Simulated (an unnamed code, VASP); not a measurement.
# AlN in two plane-wave programs

Aim: how closely do two programs agree when they are given the same cell, functional and k mesh? The cell is taken from a series of runs on this material, whose earlier steps may have relaxed, scaled, displaced or heated it; both programs get it as it stands.

Calculated with the unnamed code; plane waves, with VASP 6.6.1 beside it; PBE.

### Step 1. The structure

It takes space group F-43m (No. 216, cubic). The conventional cell has a = 4.388 Å, b = 4.388 Å, c = 4.388 Å, α = 90.00°, β = 90.00°, γ = 90.00°. Nearest to N lie 4 Al at 1.90 Å. Nearest to Al lie 4 N at 1.90 Å. Farther neighbours and most contacts between anions are not listed.

### Step 2. The unnamed code: single point, PBE

The unnamed code runs on its PAW soft_1 files.

With cell and atoms fixed, the geometry can't cause a difference; cores, projectors, grids and the points listed under the comparison can.

Input file input.yaml:

```yaml
crystal:
  lattice:
    - [0.0, 2.1938961026, 2.1938961026]
    - [2.1938961026, 0.0, 2.1938961026]
    - [2.1938961026, 2.1938961026, 0.0]
  atoms:
    - { symbol: "N", position: [0.25, 0.25, 0.25] }
    - { symbol: Al, position: [0.0, 0.0, 0.0] }
kpoints:
  mp_grid: { grid: [12, 12, 12] }
hamiltonian:
  xc: pbe
  pseudopotentials: { kind: paw, paw: { folder: soft_1 } }
scf:
  occupations: { method: fixed }
output:
  forces: true
  stress: true
  eigenvalues: true
```

Run with:

```bash
dft run input.yaml --threads 4 --pin off --max-ram 10240MiB --backend cpu --events-out ev --progress --plain --runs-dir out
```

Numbers of over 12 decimals in the logs are rounded to 6 here.

What it wrote:

```text
Engine: dft, aarch64-unknown-linux-gnu
Pseudopotentials: kind: paw
Pseudopotential: N, paw, valence charge 5, recommended cutoff 420 eV (normal), soft_1/N.paw
Pseudopotential: Al, paw, valence charge 3, recommended cutoff 420 eV (normal), soft_1/Al.paw
Functional definition: PBE
  parameter kappa = 0.804
  parameter beta = 0.066725
  exchange = pbe_x(kappa = kappa, mu = beta*pi^2/3)
  correlation = pbe_c(beta = beta)
Crystal: 2 atoms, lattice volume = 21.119 Å³
Basis set: ecut = 420 eV, 411 PW (Γ), exchange–correlation on 48×48×48 points (8 copies of the dense FFT grid, shifted against one another)
Bands: 8, of which v1, the nominal top of the filled ones, is band 4 counted from 1 (3 counted from 0)
Symmetry: 24 space group operations
Space group: F-43m (ITA 216), of the structure as read, at distance tolerance 2.8e-5 Å
k-points: 72 of 1728 (time reversal used)
Non-local potential: N, projectors of the file, l = 0: 2, l = 1: 2, l = 2: 1
Non-local potential: Al, projectors of the file, l = 0: 2, l = 1: 2, l = 2: 1
PAW form: soft (Blöchl's): semilocal exchange-correlation on the pseudo side does not see the compensation charge
PAW one-centre angular grid: N, 110 points (default); XC on 64 Gauss nodes
PAW one-centre angular grid: Al, 110 points (default); XC on 64 Gauss nodes
Initial density: superposition of atomic densities (chi_scale 0.1, normalization cell, long waves kept (reshape's long-wave potential 0.00 eV rms))
Initial wavefunctions: pseudopotential atomic-orbital guess
Functional: x = pbe(κ = 0.804, μ = 0.219515), c = pbe(β = 0.066725)
SCF iter   1: F=—  HF=-925.635208 eV  |F-HF|=—  |Δ(HF+E_count)|=         —  Δρ=1.37e-1  dr2=4.87e0  ethr=3.10e-3  ⟨swp⟩=4.0  Hψ=3735  notcnv=0  defer=13
preconditioner: auto → none  [insulator: Δε(μ)=5.329 eV  Ē_g=16.420 eV  n_scr=0 (ndim 8)  ℏωp=22.9 eV  f_vac=0.000  ε∞_Penn≈2.9]
SCF iter   2: F=—  HF=-924.438805 eV  |F-HF|=—  |Δ(HF+E_count)|=    1.20e0  Δρ=7.78e-2  dr2=7.77e-1  ethr=3.10e-3  ⟨swp⟩=2.8  Hψ=1809  notcnv=0  defer=102
SCF iter   3: F=—  HF=-924.222315 eV  |F-HF|=—  |Δ(HF+E_count)|=   2.16e-1  Δρ=2.32e-2  dr2=5.77e-2  ethr=3.10e-3  ⟨swp⟩=2.3  Hψ=1259  notcnv=0  defer=120
SCF iter   4: F=—  HF=-924.215559 eV  |F-HF|=—  |Δ(HF+E_count)|=   6.76e-3  Δρ=1.34e-3  dr2=1.79e-4  ethr=7.22e-4  ⟨swp⟩=2.0  Hψ=818  notcnv=0  defer=142
SCF iter   5: F=—  HF=-924.215503 eV  |F-HF|=—  |Δ(HF+E_count)|=   5.65e-5  Δρ=4.05e-4  dr2=8.77e-6  ethr=2.23e-6  ⟨swp⟩=2.7  Hψ=920  notcnv=0  defer=142
SCF iter   6: F=—  HF=-924.215479 eV  |F-HF|=—  |Δ(HF+E_count)|=   2.34e-5  Δρ=2.84e-5  dr2=1.03e-7  ethr=1.10e-7  ⟨swp⟩=2.0  Hψ=849  notcnv=0  defer=4
SCF iter   7: F=-924.215479 eV  HF=-924.215479 eV  |F-HF|=3.30e-9  |Δ(HF+E_count)|=   7.64e-8  Δρ=4.10e-6  dr2=2.07e-9  ethr=1.25e-9  ⟨swp⟩=6.1  Hψ=3004  notcnv=0
SCF 1 converged in 7 iterations: F = -924.215479 eV  dr2 = 2.07e-9
  greatest PAW one-centre occupation: 0.789 electrons in one spin orbital (limit 2), on the N atom at site 0 (counted from 0), in its partial waves of l = 0
SCF converged after 7 iterations
Free energy (F): -924.215479 eV
Harris-Foulkes:  -924.215479 eV  (|F-HF|=3.30e-9)
Internal energy: -924.215479 eV  (E = F + TS)
E sigma→0 (E₀):  -924.215479 eV
Fermi energy:    6.822169 eV
--- Per-component energies (eV) ---
  E_band       = 14.406209
  E_kinetic    = 156.141856
  E_local      = -210.399659  (includes V_loc(G=0)·N_el)
  E_nonlocal   = 44.551030
  E_hartree    = 77.465249
  E_xc         = -98.893187
  E_vxc        = -106.778781  (∫ρ·V_xc dr)
  E_paw        = -597.816862  (= ΣΔE_a)
  E_vpaw       = -24.039670  (= ΣTr[D̂ρ^β])
  E_aug_tail   = 0.000876  (compensation charges beyond the density's cutoff)
  E_ewald      = -295.264782
  E_smearing   = -0.000000  (= −TS)
  E_closure    = 0.000000  (closes the sum)
  Σ components = -924.215479   (vs F -924.215479, Δ=0.00e0)
--- Forces (eV/Å), atoms counted from 1 ---
  atom   1  N     -0.00000000     0.00000000     0.00000000
  atom   2  Al     0.00000000    -0.00000000    -0.00000000
  max |Σ_I F_I| component: 1.48e-16 eV/Å
--- Stress (GPa, compression-positive) ---
        1.980477       0.000000      -0.000000
       -0.000000       1.980477       0.000000
       -0.000000       0.000000       1.980477
  P = ⅓ Tr σ = 1.9805 GPa (19.805 kbar)
--- Band table (eV; the first three rows and the last of 72) ---
  k-point 0: bands = ["-8.0633", "6.8222", "6.8222", "6.8222", "10.8901", "19.2677", "19.2678", "19.2678"]
  k-point 1: bands = ["-7.9632", "6.2328", "6.7862", "6.7862", "11.3801", "18.9888", "19.3668", "19.3668"]
  k-point 2: bands = ["-7.6734", "4.9786", "6.6914", "6.6914", "12.3200", "18.3570", "19.4300", "19.4300"]
  k-point 71: bands = ["-5.3875", "3.0664", "3.4406", "4.1690", "12.8332", "18.1604", "18.6711", "18.8127"]
```

Run time: 0.57 s. Hardware: 4 threads of Arm Neoverse V1, shared host; peak memory 0.27 GiB.

The column dr2 measures how far the density is from self-consistency, as an energy; F and HF (Harris–Foulkes) agree once it is small.

The run ends at a pressure of 1.98 GPa.

### Step 3. VASP: single point, PBE

The same cell, functional and mesh now go to VASP, with its own data sets.

Lines of VASP's logs that name or quote its potential files are left out.

Input file INCAR:

```
SYSTEM = AlN
PREC = Accurate
ENCUT = 600
EDIFF = 1E-06
NELM = 120
ISMEAR = 0
SIGMA = 0.01
LREAL = .FALSE.
ALGO = Normal
GGA = PE
NBANDS = 10
LORBIT = 11
LWAVE = .FALSE.
LCHARG = .FALSE.
ISIF = 2
LASPH = .TRUE.
GGA_COMPAT = .FALSE.
EFERMI = MIDGAP
```

Input file POSCAR:

```
AlN
1.0
    0.0000000000      2.1938961026      2.1938961026
    2.1938961026      0.0000000000      2.1938961026
    2.1938961026      2.1938961026      0.0000000000
N Al
1 1
Direct
    0.2500000000      0.2500000000      0.2500000000
    0.0000000000      0.0000000000      0.0000000000
```

Input file KPOINTS:

```
Automatic mesh
0
Gamma
12 12 12
0 0 0
```

PAW data sets: N and Al (PBE family, release 64).

Run with:

```bash
mpirun -np 1 vasp_std
```

What it wrote:

```text
[banner, memory and clock lines left out]
running    1 mpi-ranks, on    1 nodes
 distrk:  each k-point on    1 cores,    1 groups
 distr:  one band on    1 cores,    1 groups

 POSCAR found type information on POSCAR N Al
 POSCAR found :  2 types and       2 ions
 LDA part: xc-table for (Slater+PW92), standard interpolation
 POSCAR, INCAR and KPOINTS ok, starting setup
 FFT: planning ... GRIDC
 FFT: planning ... GRID_SOFT
 FFT: planning ... GRID
 WAVECAR not read
 entering main loop
       N       E                     dE             d eps       ncg     rms          rms(c)
DAV:   1     0.139726950358E+02    0.13973E+02   -0.43137E+03  1464   0.758E+02
DAV:   2    -0.161933118728E+02   -0.30166E+02   -0.29033E+02  1774   0.162E+02
DAV:   3    -0.171980743211E+02   -0.10048E+01   -0.10034E+01  1754   0.293E+01
DAV:   4    -0.172029420905E+02   -0.48678E-02   -0.48675E-02  1656   0.208E+00
DAV:   5    -0.172030014198E+02   -0.59329E-04   -0.59329E-04  1658   0.226E-01    0.855E+00
DAV:   6    -0.148592428751E+02    0.23438E+01   -0.12419E+01  1730   0.199E+01    0.284E+00
DAV:   7    -0.148540644340E+02    0.51784E-02   -0.13824E-01  1558   0.318E+00    0.199E+00
DAV:   8    -0.148486304798E+02    0.54340E-02   -0.24395E-02  1504   0.177E+00    0.515E-01
DAV:   9    -0.148477067754E+02    0.92370E-03   -0.23459E-03  1672   0.340E-01    0.222E-01
DAV:  10    -0.148477711346E+02   -0.64359E-04   -0.45385E-04  1578   0.147E-01    0.229E-02
DAV:  11    -0.148477741983E+02   -0.30637E-05   -0.19982E-05  1640   0.310E-02    0.133E-02
DAV:  12    -0.148477743003E+02   -0.10201E-06   -0.74893E-07   876   0.786E-03
   1 F= -.14847774E+02 E0= -.14847774E+02  d E =0.000000E+00
```

OUTCAR, selected parts (step 3):

```text
ion  position               nearest neighbor table
   1  0.250  0.250  0.250-   2 1.90   2 1.90   2 1.90   2 1.90
   2  0.000  0.000  0.000-   1 1.90   1 1.90   1 1.90   1 1.90

  LATTYP: Found a face centered cubic cell.
 ALAT       =     4.3877922052

 Subroutine GETGRP returns: Found 24 space group operations
 (whereof 24 operations were pure point group operations)

The static configuration has the point symmetry T_d .

 Found     72 irreducible k-points:

   k-points           NKPTS =     72   k-points in BZ     NKDIM =     72   number of bands    NBANDS=     10

   dimension x,y,z NGX =    28 NGY =   28 NGZ =   28
   dimension x,y,z NGXF=    56 NGYF=   56 NGZF=   56

   ENCUT  =  600.0 eV  44.10 Ry    6.64 a.u.   6.20  6.20  6.20*2*pi/ulx,y,z

   NELECT =       8.0000    total number of electrons

 k-points in reciprocal lattice and weights: Automatic mesh
   0.00000000  0.00000000  0.00000000       0.001
   0.08333333  0.00000000  0.00000000       0.005
   0.16666667  0.00000000  0.00000000       0.005
   0.25000000  0.00000000  0.00000000       0.005
   0.33333333  0.00000000  0.00000000       0.005
   0.41666667  0.00000000  0.00000000       0.005
   0.50000000  0.00000000  0.00000000       0.002
   0.08333333  0.08333333  0.00000000       0.003
   0.16666667  0.08333333  0.00000000       0.014
[...]
-0.33333333  0.50000000  0.16666667       0.007
  -0.25000000  0.50000000  0.25000000       0.003

 average (electrostatic) potential at core
       1 -60.0800       2 -71.8056

 E-fermi :   7.4978

 k-point     1 :       0.0000    0.0000    0.0000
  band No.  band energies     occupation
      1      -9.0608      2.00000
      2       5.8424      2.00000
      3       5.8424      2.00000
      4       5.8424      2.00000
      5       9.9188      0.00000
      6      18.2690      0.00000
      7      18.2690      0.00000
      8      18.2690      0.00000
      9      23.4225      0.00000
    ...

 k-point     2 :       0.0833    0.0000    0.0000
  band No.  band energies     occupation
      1      -8.9604      2.00000
      2       5.2527      2.00000
      3       5.8061      2.00000
      4       5.8061      2.00000
      5      10.4074      0.00000
      6      17.9905      0.00000
      7      18.3691      0.00000
      8      18.3691      0.00000
      9      22.4002      0.00000
    ...

 k-point     3 :       0.1667    0.0000    0.0000
  band No.  band energies     occupation
      1      -8.6697      2.00000
      2       3.9965      2.00000
      3       5.7105      2.00000
      4       5.7105      2.00000
      5      11.3444      0.00000
      6      17.3607      0.00000
      7      18.4383      0.00000
      8      18.4383      0.00000
      9      21.6316      0.00000
    ...

  Total        0.2193375      0.2193375      0.2193375     -0.0000000     -0.0000000     -0.0000000
  in kB       16.6396921     16.6396921     16.6396921     -0.0000000     -0.0000000     -0.0000000
  external PRESSURE =      16.6396921 kB  Pullay stress =       0.0000000 kB

  energy-cutoff  :      600.00
  volume of cell :       21.12
      direct lattice vectors                 reciprocal lattice vectors
     0.000000000  2.193896103  2.193896103    -0.227905050  0.227905050  0.227905050
     2.193896103  0.000000000  2.193896103     0.227905050 -0.227905050  0.227905050
     2.193896103  2.193896103  0.000000000     0.227905050  0.227905050 -0.227905050

 POSITION                                       TOTAL-FORCE (eV/Angst)
 -----------------------------------------------------------------------------------
      1.09695      1.09695      1.09695        -0.000000     -0.000000     -0.000000
      0.00000      0.00000      0.00000         0.000000      0.000000      0.000000
 -----------------------------------------------------------------------------------
    total drift:                                0.000000      0.000000      0.000000

  FREE ENERGIE OF THE ION-ELECTRON SYSTEM (eV)
  ---------------------------------------------------
  free  energy   TOTEN  =       -14.8477743003 eV

  energy  without entropy=      -14.8477743003  energy(sigma->0) =      -14.84777430

 total charge
# of ion       s       p       d       tot
------------------------------------------
    1        1.220   2.620   0.000   3.840
    2        0.368   0.439   0.000   0.808
--------------------------------------------------
tot          1.588   3.059   0.000   4.647

[... 3 further parts left out ...]
```

The run ends at a pressure of 1.66 GPa.

### Step 4. Differences

Known differences besides the potentials themselves: fixed occupations in the unnamed code, narrow Gaussian smearing in VASP; the cutoff is 420 eV in the unnamed code and 600 eV in VASP. Total energies have different zeros and are not compared.

Both answers:

```
              quantity  unnamed  VASP  difference
        pressure (GPa)    1.98   1.66       +0.32
gap on the k mesh (eV)   3.317  3.311      +0.006
```

A gap on the mesh is an upper bound, since the band edges may lie between its points.

### Step 5. Outcome

```yaml
difference_in_gap_on_the_k_mesh_single_point_pbe: 0.0063 eV
```

The difference in gap on the k mesh is 0.0063 eV (single point, PBE), within the 0.08 eV picked in this series as the mark of a large difference. Such differences can come from data sets, numerical settings and the points named under the comparisons, not from the functional's error against experiment.

[Lines on the potential files, build, host, timing and source positions are cut from VASP's logs without a mark.]

[Logs are printed without paths, hosts, clocks, repeated set-up lines and the standing remarks that a program may print on its own settings, such as how far it seeks lower states.]

[Hosts, paths, dates, database ids (printed as entryN), source tags and the programs' standing remarks are cut or masked in the printed files.]

[VASP runs that did not converge can be left out without a line of their own.]
